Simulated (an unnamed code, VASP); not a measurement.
# SiC (Moissanite 3C) in two plane-wave programs

Wanted: the spread between two codes on one cell, functional and k mesh. The cell is taken from a series of runs on this material, whose earlier steps may have relaxed, scaled, displaced or heated it; both programs get it as it stands.

Program: the unnamed code. Level of theory: plane waves, with VASP 6.6.1 beside it; PBE. Results are calculated unless marked as measured.

## Step 1: Set-up

The structure is tetragonal, space group I-4m2 (No. 119). Conventional cell: a = 3.113 Å, b = 3.113 Å, c = 4.292 Å, α = 90.00°, β = 90.00°, γ = 90.00°. C has 4 Si at 1.89 Å nearest. Nearest to Si lie 4 C at 1.89 Å. Farther neighbours are not listed.

## Step 2: unnamed code: zone-centre phonons, PBE, pair 1

The unnamed code runs on its PAW soft_1 files.

Second derivatives magnify differences that forces hide, and they need a tight electronic threshold.

File input.yaml:

```yaml
crystal:
  lattice:
    - [0.0, 2.2013694323, 2.146059248]
    - [2.2013694323, 0.0, 2.146059248]
    - [2.2013694323, 2.2013694323, 0.0]
  atoms:
    - { symbol: C, position: [0.75, 0.75, 0.75] }
    - { symbol: Si, position: [0.0, 0.0, 0.0] }
kpoints:
  mp_grid: { grid: [12, 12, 12] }
hamiltonian:
  xc: pbe
  pseudopotentials: { kind: paw, paw: { folder: soft_1 } }
scf:
  occupations: { method: fixed }
output:
  eigenvalues: true
phonons:
  method: dfpt
  dielectric: true
  rigid_motions: translations
```

The run is started by

```sh
$ dft run input.yaml --threads 4 --pin off --max-ram 10240MiB --backend cpu --events-out ev --progress --plain --runs-dir out
```

Numbers of over 12 decimals in the logs are rounded to 6 here.

The program printed:

```text
Engine: dft, aarch64-unknown-linux-gnu
Pseudopotentials: kind: paw
Pseudopotential: C, paw, valence charge 4, recommended cutoff 420 eV (normal), soft_1/C.paw
Pseudopotential: Si, paw, valence charge 4, recommended cutoff 420 eV (normal), soft_1/Si.paw
Functional definition: PBE
  parameter kappa = 0.804
  parameter beta = 0.066725
  exchange = pbe_x(kappa = kappa, mu = beta*pi^2/3)
  correlation = pbe_c(beta = beta)
Crystal: 2 atoms, lattice volume = 20.800 Å³
Basis set: ecut = 420 eV, 411 PW (Γ), exchange–correlation on 48×48×48 points (8 copies of the dense FFT grid, shifted against one another)
Bands: 8, of which v1, the nominal top of the filled ones, is band 4 counted from 1 (3 counted from 0)
Symmetry: 8 space group operations
k-points: 868 of 1728 (irreducible under 1 space group operation, time reversal used)
Non-local potential: C, projectors of the file, l = 0: 2, l = 1: 2, l = 2: 1
Non-local potential: Si, projectors of the file, l = 0: 2, l = 1: 2, l = 2: 1
PAW form: soft (Blöchl's): semilocal exchange-correlation on the pseudo side does not see the compensation charge
PAW one-centre angular grid: C, 110 points (default); XC on 64 Gauss nodes
PAW one-centre angular grid: Si, 110 points (default); XC on 64 Gauss nodes
Initial density: superposition of atomic densities (chi_scale 0.1, normalization cell, long waves kept (reshape's long-wave potential 0.00 eV rms))
Initial wavefunctions: pseudopotential atomic-orbital guess
Functional: x = pbe(κ = 0.804, μ = 0.219515), c = pbe(β = 0.066725)
SCF iter   1: F=—  HF=-888.636707 eV  |F-HF|=—  |Δ(HF+E_count)|=         —  Δρ=1.37e-1  dr2=4.81e0  ethr=3.10e-3  ⟨swp⟩=4.6  Hψ=48201  notcnv=0  defer=798
preconditioner: auto → none  [insulator: Δε(μ)=3.027 eV  Ē_g=14.680 eV  n_scr=0 (ndim 8)  ℏωp=23.0 eV  f_vac=0.000  ε∞_Penn≈3.5]
SCF iter   2: F=—  HF=-887.235056 eV  |F-HF|=—  |Δ(HF+E_count)|=    1.40e0  Δρ=4.97e-2  dr2=3.24e-1  ethr=3.10e-3  ⟨swp⟩=3.0  Hψ=22260  notcnv=0  defer=1686
SCF iter   3: F=—  HF=-887.156707 eV  |F-HF|=—  |Δ(HF+E_count)|=   7.83e-2  Δρ=1.98e-2  dr2=4.23e-2  ethr=3.10e-3  ⟨swp⟩=2.4  Hψ=12643  notcnv=0  defer=1682
SCF iter   4: F=—  HF=-887.154565 eV  |F-HF|=—  |Δ(HF+E_count)|=   2.14e-3  Δρ=1.38e-3  dr2=2.58e-4  ethr=5.29e-4  ⟨swp⟩=2.0  Hψ=8682  notcnv=0  defer=1734
SCF iter   5: F=—  HF=-887.154688 eV  |F-HF|=—  |Δ(HF+E_count)|=   1.22e-4  Δρ=2.24e-4  dr2=3.47e-6  ethr=3.23e-6  ⟨swp⟩=2.4  Hψ=12024  notcnv=0  defer=1732
SCF iter   6: F=—  HF=-887.154694 eV  |F-HF|=—  |Δ(HF+E_count)|=   5.83e-6  Δρ=5.75e-5  dr2=3.44e-7  ethr=4.34e-8  ⟨swp⟩=2.0  Hψ=10416  notcnv=0  defer=89
SCF iter   7: F=—  HF=-887.154694 eV  |F-HF|=—  |Δ(HF+E_count)|=   1.34e-7  Δρ=7.27e-6  dr2=5.56e-9  ethr=4.29e-9  ⟨swp⟩=2.0  Hψ=9836  notcnv=0  defer=12
SCF iter   8: F=-887.154694 eV  HF=-887.154694 eV  |F-HF|=2.96e-12  |Δ(HF+E_count)|=  4.93e-10  Δρ=4.56e-7  dr2=2.28e-11  ethr=1.25e-12  ⟨swp⟩=6.6  Hψ=51042  notcnv=0
SCF 1 converged in 8 iterations: F = -887.154694 eV  dr2 = 2.28e-11
  greatest PAW one-centre occupation: 0.646 electrons in one spin orbital (limit 2), on the C atom at site 0 (counted from 0), in its partial waves of l = 0
NSCF: frozen V_eff on 3 k-points
DFPT response loops at Γ: preconditioner auto → none (the input reference at scf.mixing.eps_inf says where Resta's filter doesn't serve); β = 0.50; Broyden in place of MSR1
── the response to a field inside a basis, on 12×12×12 k-points: an SCF that follows is theirs, and a resumed run solves both again ──
Bands: 5, of which v1, the nominal top of the filled ones, is band 4 counted from 1 (3 counted from 0)
k-points: 468 of 1728 (irreducible under 2 space group operations, time reversal used)
Initial density: handed on by an earlier stage of this run
Initial wavefunctions: pseudopotential atomic-orbital guess (no wavefunctions were taken with the density)
Eigensolver: Dense (468 Hₖ)
SCF iter   1: F=—  HF=-887.155145 eV  |F-HF|=—  |Δ(HF+E_count)|=         —  Δρ=1.85e-4  dr2=9.28e-7  ethr=1.00e-1
preconditioner: auto → none  [insulator: Δε(μ)=1.290 eV  Ē_g=10.661 eV  n_scr=0 (ndim 8)  ℏωp=23.0 eV  f_vac=0.000  ε∞_Penn≈5.7]
SCF iter   2: F=—  HF=-887.155148 eV  |F-HF|=—  |Δ(HF+E_count)|=   2.24e-6  Δρ=9.40e-5  dr2=2.48e-7  ethr=1.16e-8
SCF iter   3: F=-887.155148 eV  HF=-887.155149 eV  |F-HF|=3.57e-8  |Δ(HF+E_count)|=   8.24e-7  Δρ=1.96e-5  dr2=6.21e-8  ethr=3.10e-9
SCF 1 converged in 3 iterations: F = -887.155148 eV  dr2 = 6.21e-8
  greatest PAW one-centre occupation: 0.647 electrons in one spin orbital (limit 2), on the C atom at site 0 (counted from 0), in its partial waves of l = 0
DFPT response loops at Γ: mixed as the last ones told, above
SCF converged after 8 iterations
Free energy (F): -887.154694 eV
Harris-Foulkes:  -887.154694 eV  (|F-HF|=2.96e-12)
Internal energy: -887.154694 eV  (E = F + TS)
E sigma→0 (E₀):  -887.154694 eV
Fermi energy:    9.529093 eV
--- Per-component energies (eV) ---
  E_band       = 28.284545
  E_kinetic    = 133.066587
  E_local      = -95.682882  (includes V_loc(G=0)·N_el)
  E_nonlocal   = 45.102211
  E_hartree    = 31.860081
  E_xc         = -105.567991
  E_vxc        = -108.564922  (∫ρ·V_xc dr)
  E_paw        = -611.613503  (= ΣΔE_a)
  E_vpaw       = -9.356663  (= ΣTr[D̂ρ^β])
  E_aug_tail   = 0.000053  (compensation charges beyond the density's cutoff)
  E_ewald      = -284.319251
  E_smearing   = -0.000000  (= −TS)
  E_closure    = 0.000000  (closes the sum)
  Σ components = -887.154694   (vs F -887.154694, Δ=0.00e0)
--- Band table (eV; the first three rows and the last of 868) ---
  k-point 0: bands = ["-5.9499", "9.3635", "9.3635", "9.5291", "15.5579", "16.6431", "16.7130", "16.7130"]
  k-point 1: bands = ["-5.8146", "8.6851", "9.2602", "9.3939", "15.8075", "16.7630", "16.8800", "16.9162"]
  k-point 2: bands = ["-5.4129", "7.0495", "9.0045", "9.1730", "15.6878", "17.1777", "17.2088", "17.7277"]
  k-point 867: bands = ["-2.4006", "0.9061", "8.2144", "8.5130", "14.7415", "16.4372", "16.8710", "19.4357"]
--- Phonons (Γ-DFPT): 4 representative perturbations + reference, on 868 of 1728 k-points (Σ response iterations 12) ---
  k mesh reduced under 1 symmetry operation, with k and −k counted as one. Each operation leaves every solved perturbation unchanged. A smaller set is not considered because the run solves the response to a homogeneous field
  ASR residual: 2.051e-4 → 0.000e0 eV/Å²; symmetrization residual: 6.472e-7 eV/Å²
  ASR residual per site (eV/Å²): 2.05e-4 1.57e-4
  Γ frequencies (cm⁻¹): 0.00 0.00 0.00 779.56 784.24 784.24
  ε∞ (high-frequency dielectric tensor):
        7.016282     0.000000     0.000000
        0.000000     7.016282     0.000000
        0.000000     0.000000     6.916485
  ε⁰ (static dielectric tensor: ions relaxed, cell fixed):
       10.424325     0.000000    -0.000000
        0.000000    10.424325     0.000000
       -0.000000     0.000000    10.229972
  ε⁰ − ε∞ (ionic part):
        3.408044    -0.000000    -0.000000
       -0.000000     3.408044     0.000000
       -0.000000     0.000000     3.313487
  softest optical mode at Γ: 779.56 cm⁻¹; the repairs (sum rule, projections) moved no ω² at Γ by more than (2.18 cm⁻¹)²
  Born effective charges Z* (e; rows j = field, columns β = displacement):
    site 0:
        -2.73022    0.00000    0.00000
         0.00000   -2.73022   -0.00000
         0.00000   -0.00000   -2.67601
    site 1:
         2.73022    0.00000    0.00000
        -0.00000    2.73022    0.00000
        -0.00000    0.00000    2.67601
  Z* charge neutrality: 7.457e-4 e pre-enforcement
  solved inside a basis spanned on kpoints, on 12×12×12 k-points, its susceptibility summed on 16×16×16: ε∞ is read to err by 2.0e-2, Z* by 9.3e-3 e (field_mesh: kpoints solves on kpoints); Z* is corrected for what the basis lacks
  optical modes at Γ without the LO–TO term, one row a degenerate level:
      ω (cm⁻¹)  modes    IR ((D/Å)²/amu)
        779.56      1            19.6374
        784.24      2            40.8821
  optical modes at Γ + LO–TO along q̂ = [1.0000, 0.0000, 0.0000]:
      ω (cm⁻¹)  modes    IR ((D/Å)²/amu)
        779.56      1            19.6374
        784.24      1            20.4411
        955.92      1            20.4411
  optical modes at Γ + LO–TO along q̂ = [0.0000, 1.0000, 0.0000]:
      ω (cm⁻¹)  modes    IR ((D/Å)²/amu)
        779.56      1            19.6374
        784.24      1            20.4411
        955.92      1            20.4411
  optical modes at Γ + LO–TO along q̂ = [0.0000, 0.0000, 1.0000]:
      ω (cm⁻¹)  modes    IR ((D/Å)²/amu)
        784.24      2            40.8821
        948.08      1            19.6374
```

The job ended after 26 s (4 threads of Arm Neoverse V2, shared host; peak memory 0.93 GiB).

[end of part 1 of 3]

[Lines on the potential files, build, host, timing and source positions are cut from VASP's logs without a mark.]

[Logs are printed without paths, hosts, clocks, repeated set-up lines and the standing remarks that a program may print on its own settings, such as how far it seeks lower states.]

[Hosts, paths, dates, database ids (printed as entryN), source tags and the programs' standing remarks are cut or masked in the printed files.]

[VASP runs that did not converge can be left out without a line of their own.]
